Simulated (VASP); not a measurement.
# C in VASP: single point with PBE+D3(BJ)

Aim: the single point of C with PBE+D3(BJ).

Everything below comes from runs of VASP 6.6.1. Logs are shortened: lines on timing, memory, paths and dates and some standing lists are left out, and cuts for length are marked.

## 1. The cell of the first run

The cell holds a slab with vacuum, 24 atoms: a = 4.931 Å, b = 4.929 Å, c = 23.784 Å, α = 90.00°, β = 90.00°, γ = 120.01°.

## 2. Single point, PBE+D3(BJ)

The input, INCAR:

```
ALGO = Normal
DIPOL = 0.5 0.5 0.500
EDIFF = 1E-6
ENCUT = 520
GGA = PE
IDIPOL = 3
ISIF = 2
ISMEAR = 0
IVDW = 12
LASPH = T
LCHARG = F
LDIPOL = T
LREAL = Auto
LWAVE = F
NBANDS = 66
NELM = 80
PREC = Accurate
SIGMA = 0.05
```

The input, KPOINTS:

```
k-points
0
Gamma
  6 6 1
```

The input, POSCAR:

```
C
1.0
    4.9312517591      0.0000000000      0.0000000000
   -2.4656258796      4.2683435428      0.0000000000
    0.0000000000      0.0000000000     23.7842703309
C
24
Direct
    0.3333498312      0.1666996624      0.3573790527
    0.3333498312      0.6666996624      0.3573790527
    0.8333498312      0.1666996624      0.3573790527
    0.8333498312      0.6666996624      0.3573790527
    0.6666501688      0.3333003376      0.3573790527
    0.6666501688      0.8333003376      0.3573790527
    0.1666501688      0.3333003376      0.3573790527
    0.1666501688      0.8333003376      0.3573790527
    0.5833498312      0.1666996624      0.5000000000
    0.5833498312      0.6666996624      0.5000000000
    0.0833498312      0.1666996624      0.5000000000
    0.0833498312      0.6666996624      0.5000000000
    0.9166501688      0.3333003376      0.5000000000
    0.9166501688      0.8333003376      0.5000000000
    0.4166501688      0.3333003376      0.5000000000
    0.4166501688      0.8333003376      0.5000000000
    0.8333498312      0.1666996624      0.6426209473
    0.8333498312      0.6666996624      0.6426209473
    0.3333498312      0.1666996624      0.6426209473
    0.3333498312      0.6666996624      0.6426209473
    0.1666501688      0.3333003376      0.6426209473
    0.1666501688      0.8333003376      0.6426209473
    0.6666501688      0.3333003376      0.6426209473
    0.6666501688      0.8333003376      0.6426209473
```

Potentials or basis: VASP PAW PBE potentials, release 64 (C).

On the command line:

```
$ cat potpaw_PBE.64/C/POTCAR > POTCAR
$ mpirun -np 1 vasp_std > vasp.out
```

OUTCAR:

```text
EDIFF = 1E-6
   ENCUT = 520
   GGA = PE
   ISIF = 2
   ISMEAR = 0
   IVDW = 12
   LASPH = T
   LREAL = Auto
   NELM = 80
   PREC = Accurate
 IVDW          = 12

 ion  position               nearest neighbor table
   1  0.333  0.167  0.357-   8 1.42   5 1.42   7 1.42
   2  0.333  0.667  0.357-   7 1.42   6 1.42   8 1.42
   3  0.833  0.167  0.357-   6 1.42   7 1.42   5 1.42
   4  0.833  0.667  0.357-   5 1.42   8 1.42   6 1.42
   5  0.667  0.333  0.357-   4 1.42   1 1.42   3 1.42
   6  0.667  0.833  0.357-   3 1.42   2 1.42   4 1.42
[... 16 lines left out ...]
  23  0.667  0.333  0.643-  18 1.42  19 1.42  17 1.42
  24  0.667  0.833  0.643-  17 1.42  20 1.42  18 1.42

  Warning from LATTYP: Monoclinic adjustment (A1->A3, A2->A1, A3->A2)!
  LATTYP: Found a base centered orthorhombic cell.
 ALAT       =     4.9312517591
 B/A-ratio  =     1.7311399828
 C/A-ratio  =     4.8231709701

  Lattice vectors:

 A1 = (   2.4656258796,  -4.2683435428,   0.0000000000)
 A2 = (   2.4656258795,   4.2683435428,   0.0000000000)
 A3 = (   0.0000000000,   0.0000000000,  23.7842703309)

Analysis of symmetry for initial positions (statically):
=====================================================================
 Subroutine PRICEL returns following result:

  Warning from LATTYP: Monoclinic adjustment (A1->A3, A2->A1, A3->A2)!
  LATTYP: Found a base centered orthorhombic cell.
 ALAT       =     2.4656258796
 B/A-ratio  =     1.7311399828
 C/A-ratio  =     9.6463419403

  Lattice vectors:

 A1 = (   1.2328129398,  -2.1341717714,   0.0000000000)
 A2 = (   1.2328129397,   2.1341717714,   0.0000000000)
 A3 = (   0.0000000000,   0.0000000000,  23.7842703309)

   4 primitive cells build up your supercell.

 Routine SETGRP: Setting up the symmetry group for a
 base centered orthorhombic supercell.

 Subroutine GETGRP returns: Found  8 space group operations
 (whereof  8 operations were pure point group operations)
 out of a pool of  8 trial point group operations.

The static configuration has the point symmetry D_2h.

Analysis of symmetry for dynamics (positions and initial velocities):
=====================================================================
 Subroutine PRICEL returns following result:

  Warning from LATTYP: Monoclinic adjustment (A1->A3, A2->A1, A3->A2)!
  LATTYP: Found a base centered orthorhombic cell.
 ALAT       =     2.4656258796
 B/A-ratio  =     1.7311399828
 C/A-ratio  =     9.6463419403

  Lattice vectors:

 A1 = (   1.2328129398,  -2.1341717714,   0.0000000000)
 A2 = (   1.2328129397,   2.1341717714,   0.0000000000)
 A3 = (   0.0000000000,   0.0000000000,  23.7842703309)

   4 primitive cells build up your supercell.

 Routine SETGRP: Setting up the symmetry group for a
 base centered orthorhombic supercell.

 Subroutine GETGRP returns: Found  8 space group operations
 (whereof  8 operations were pure point group operations)
 out of a pool of  8 trial point group operations.

The dynamic configuration has the point symmetry D_2h.

 Subroutine INISYM returns: Found  8 space group operations
 (whereof  8 operations are pure point group operations),
 and found     4 'primitive' translations

----------------------------------------------------------------------------------------

                                     Primitive cell

  volume of cell :     125.1545

  direct lattice vectors                    reciprocal lattice vectors
     1.232812940 -2.134171771  0.000000000     0.405576535 -0.234282923  0.000000000
     1.232812940  2.134171771  0.000000000     0.405576535  0.234282923  0.000000000
     0.000000000  0.000000000 23.784270331     0.000000000  0.000000000  0.042044594

  length of vectors
     2.464653504  2.464653504 23.784270331     0.468381056  0.468381056  0.042044594

  position of ions in fractional coordinates (direct lattice)
     0.333300338  0.666699662  0.357379053
     0.666699662  0.333300338  0.357379053
     0.833300338  0.166699662  0.500000000
     0.166699662  0.833300338  0.500000000
     0.333300338  0.666699662  0.642620947
     0.666699662  0.333300338  0.642620947

  ion indices of the primitive-cell ions
   primitive index   ion index
                 1           1
                 2           7
                 3           9
                 4          15
                 5          19
                 6          21

----------------------------------------------------------------------------------------

 KPOINTS: k-points

Automatic generation of k-mesh.
 Grid dimensions read from file:
 generate k-points for:    6    6    1

 Generating k-lattice:

  Cartesian coordinates                     Fractional coordinates (reciprocal lattice)
     0.033798045  0.019523577  0.000000000     0.166666667  0.000000000  0.000000000
     0.000000000  0.039047154  0.000000000     0.000000000  0.166666667  0.000000000
     0.000000000  0.000000000  0.042044594     0.000000000  0.000000000  1.000000000

  Length of vectors
     0.039031755  0.039047154  0.042044594

  Shift w.r.t. Gamma in fractional coordinates (k-lattice)
     0.000000000  0.000000000  0.000000000

 Subroutine IBZKPT returns following result:
 ===========================================

 Found     13 irreducible k-points:

 Following reciprocal coordinates:
            Coordinates               Weight
  0.000000  0.000000  0.000000      1.000000
  0.166667 -0.000000  0.000000      4.000000
  0.333333  0.000000  0.000000      4.000000
  0.500000 -0.000000  0.000000      2.000000
  0.000000  0.166667  0.000000      2.000000
  0.166667  0.166667  0.000000      4.000000
  0.333333  0.166667  0.000000      4.000000
  0.500000  0.166667  0.000000      4.000000
 -0.333333  0.166667  0.000000      2.000000
  0.000000  0.333333  0.000000      2.000000
  0.166667  0.333333  0.000000      4.000000
  0.333333  0.333333  0.000000      2.000000
  0.000000  0.500000  0.000000      1.000000
   k-points           NKPTS =     13   k-points in BZ     NKDIM =     13   number of bands    NBANDS=     66
   number of dos      NEDOS =    301   number of ions     NIONS =     24
   total plane-waves  NPLWV = 288000
   dimension x,y,z NGX =    40 NGY =   40 NGZ =  180
   dimension x,y,z NGXF=    80 NGYF=   80 NGZF=  360
   ions per type =              24
   NGX,Y,Z   is equivalent  to a cutoff of  13.49, 13.49, 12.58 a.u.
   NGXF,Y,Z  is equivalent  to a cutoff of  26.97, 26.98, 25.16 a.u.
 SYSTEM =  unknown system
   PREC   = accura    normal or accurate (medium, high low for compatibility)
   ISTART =      0    job   : 0-new  1-cont  2-samecut
   ICHARG =      2    charge: 1-file 2-atom 10-const
   ISPIN  =      1    spin polarized calculation?
   LNONCOLLINEAR =      F non collinear calculations
   LSORBIT =      F    spin-orbit coupling
   LASPH  =      T    aspherical Exc in radial PAW
   ENCUT  =  520.0 eV  38.22 Ry    6.18 a.u.   9.17  9.17 44.22*2*pi/ulx,y,z
   NELM   =     80;   NELMIN=  2; NELMDL= -5     # of ELM steps
   EDIFF  = 0.1E-05   stopping-criterion for ELM
   LREAL  =      T    real-space projection
   EDIFFG = 0.1E-04   stopping-criterion for IOM
   NSW    =      0    number of steps for IOM
   IBRION =     -1    ionic relax: 0-MD 1-quasi-New 2-CG
   NFREE  =      0    steps in history (QN), initial steepest desc. (CG)
   ISIF   =      2    stress and relaxation
   ISYM   =      2    0-nonsym 1-usesym 2-fastsym
   POTIM  = 0.5000    time-step for ionic-motion
   TEBEG  =    0.0;   TEEND  =   0.0 temperature during run
   PSTRESS=    0.0 pullay stress
   NELECT =      96.0000    total number of electrons
   NUPDOWN=      -1.0000    fix difference up-down
   EMIN   =  10.00;   EMAX   =-10.00  energy-range for DOS
   EFERMI =   0.00;   METHOD = LEGACY
   ISMEAR =     0;   SIGMA  =   0.05  broadening in eV -4-tet -1-fermi 0-gaus
   EFERMI_NEDOS =   21; number of points for ismear=-14 and -15
   IALGO  =     38    algorithm
   IMIX   =      4    mixing-type and parameters
     AMIX     =   0.40;   BMIX     =  1.00
     AMIX_MAG =   1.60;   BMIX_MAG =  1.00
  volume/ion in A,a.u.               =      20.86       140.76
  Fermi-wavevector in a.u.,A,eV,Ry     =   0.944053  1.784002 12.126007  0.891236
  Thomas-Fermi vector in A             =   2.071820
   LORBIT       =      0    0 simple, 1 ext, 2 COOP (PROOUT), +10 PAW based schemes
   GGA     = PE    functional components
   LHFCALC =     F    Hartree Fock is set to
   AEXX    =    0.0000 exact exchange contribution
   IVDW    =    12    specifies the selected vdW correction
   LEPSILON=     F    determine dielectric tensor
   LRPA    =     F    only Hartree local field effects (RPA)
 non-spin polarized calculation
 Gauss-broadening in eV      SIGMA  =   0.05
  energy-cutoff  :      520.00
  volume of cell :      500.62
 maximum number of plane-waves:     13542
 NGX is ok and might be reduce to    40
   NGX = 19   NGY = 19   NGZ = 89

 number of electron      95.9999993 magnetization

 dipolmoment           0.000000      0.000000     -0.000000 electrons x Angstroem

 Free energy of the ion-electron system (eV)
  ---------------------------------------------------
  ext. energy  EPLUGINS =         0.00000000
  ---------------------------------------------------
  free energy    TOTEN  =      -221.17895079 eV

  energy without entropy =     -221.17581511  energy(sigma->0) =     -221.17738295

 E-fermi :  -0.4757     XC(G=0):  -4.7330

 val. band max:       -0.4761517814   @ k =   0.3333   0.3333   0.0000
 cond. band min:      -0.4752947363   @ k =   0.3333   0.3333   0.0000
 fundamental gap:      0.0008570452
 Fermi energy:        -0.4757274538

 k-point     1 :       0.0000    0.0000    0.0000
  band No.  band energies     occupation
      1     -20.0935      2.00000
      2     -19.9976      2.00000
      3     -19.8983      2.00000
      4     -14.8155      2.00000
      5     -14.7547      2.00000
      6     -14.7547      2.00000
[... 808 lines left out ...]
     59       6.0793      0.00000
     60       6.0794      0.00000
 [bands above 60 left out]

------------------------ aborting loop because EDIFF is reached ----------------------------------------

 vacuum level on the upper side and lower side of the slab       (xc-potential included)        -0.094        -0.094

 Edisp (eV)   -3.12794

 E8    (eV) :    -0.9178

  FORCE on cell =-STRESS in cart. coord.  units (eV):
  Direction    XX          YY          ZZ          XY          YZ          ZX
  --------------------------------------------------------------------------------------
  -------------------------------------------------------------------------------------
  Total       0.89820     0.95579    -0.04455    -0.00000     0.00000     0.00000
  in kB       2.87459     3.05891    -0.14257    -0.00000     0.00000     0.00000
  external pressure =        1.93 kB  Pullay stress =        0.00 kB

 VOLUME and BASIS-vectors are now :
 -----------------------------------------------------------------------------
  energy-cutoff  :      520.00
  volume of cell :      500.62
      direct lattice vectors                 reciprocal lattice vectors
     4.931251759  0.000000000  0.000000000     0.202788267  0.117141461  0.000000000
    -2.465625880  4.268343543  0.000000000     0.000000000  0.234282923  0.000000000
     0.000000000  0.000000000 23.784270331     0.000000000  0.000000000  0.042044594

 POSITION                                       TOTAL-FORCE (eV/Angst)
 -----------------------------------------------------------------------------------
      1.23281      0.71153      8.50000         0.000000     -0.005496     -0.002165
     -0.00000      2.84570      8.50000         0.000000     -0.005496     -0.002165
      3.69844      0.71153      8.50000         0.000000     -0.005496     -0.002165
      2.46563      2.84570      8.50000         0.000000     -0.005496     -0.002165
      2.46563      1.42264      8.50000        -0.000000      0.005496     -0.002165
      1.23281      3.55681      8.50000        -0.000000      0.005496     -0.002165
[... 16 lines left out ...]
      2.46563      1.42264     15.28427        -0.000000      0.005496      0.002165
      1.23281      3.55681     15.28427        -0.000000      0.005496      0.002165
 -----------------------------------------------------------------------------------
    total drift:                                0.000000      0.000000     -0.000000

  FREE ENERGIE OF THE ION-ELECTRON SYSTEM (eV)
  ---------------------------------------------------
  free  energy   TOTEN  =      -224.3068935818 eV

  energy  without entropy=     -224.3037579061  energy(sigma->0) =     -224.30532574

 vacuum level on the upper side and lower side of the slab         3.726         3.726
```

Run time: 12 min. Hardware: 1 thread of Intel Xeon Platinum 8488C (Sapphire Rapids), shared host; peak memory 0.69 GiB.

Results:

```
Free energy                : -224.3069 eV
Largest force              : 0.006 eV/Å
Band gap on the k mesh     : zero (filled and empty bands touch)
Dispersion energy per atom : -0.130 eV
```

Forces on the atoms (eV/Å):
```
C    0.000 -0.005 -0.002
C    0.000 -0.005 -0.002
C    0.000 -0.005 -0.002
C    0.000 -0.005 -0.002
C    0.000  0.005 -0.002
C    0.000  0.005 -0.002
C    0.000  0.005 -0.002
C    0.000  0.005 -0.002
C    0.000 -0.005  0.000
C    0.000 -0.005  0.000
C    0.000 -0.005  0.000
C    0.000 -0.005  0.000
C    0.000  0.005  0.000
C    0.000  0.005  0.000
C    0.000  0.005  0.000
C    0.000  0.005  0.000
C    0.000 -0.005  0.002
C    0.000 -0.005  0.002
C    0.000 -0.005  0.002
C    0.000 -0.005  0.002
C    0.000  0.005  0.002
C    0.000  0.005  0.002
C    0.000  0.005  0.002
C    0.000  0.005  0.002
```
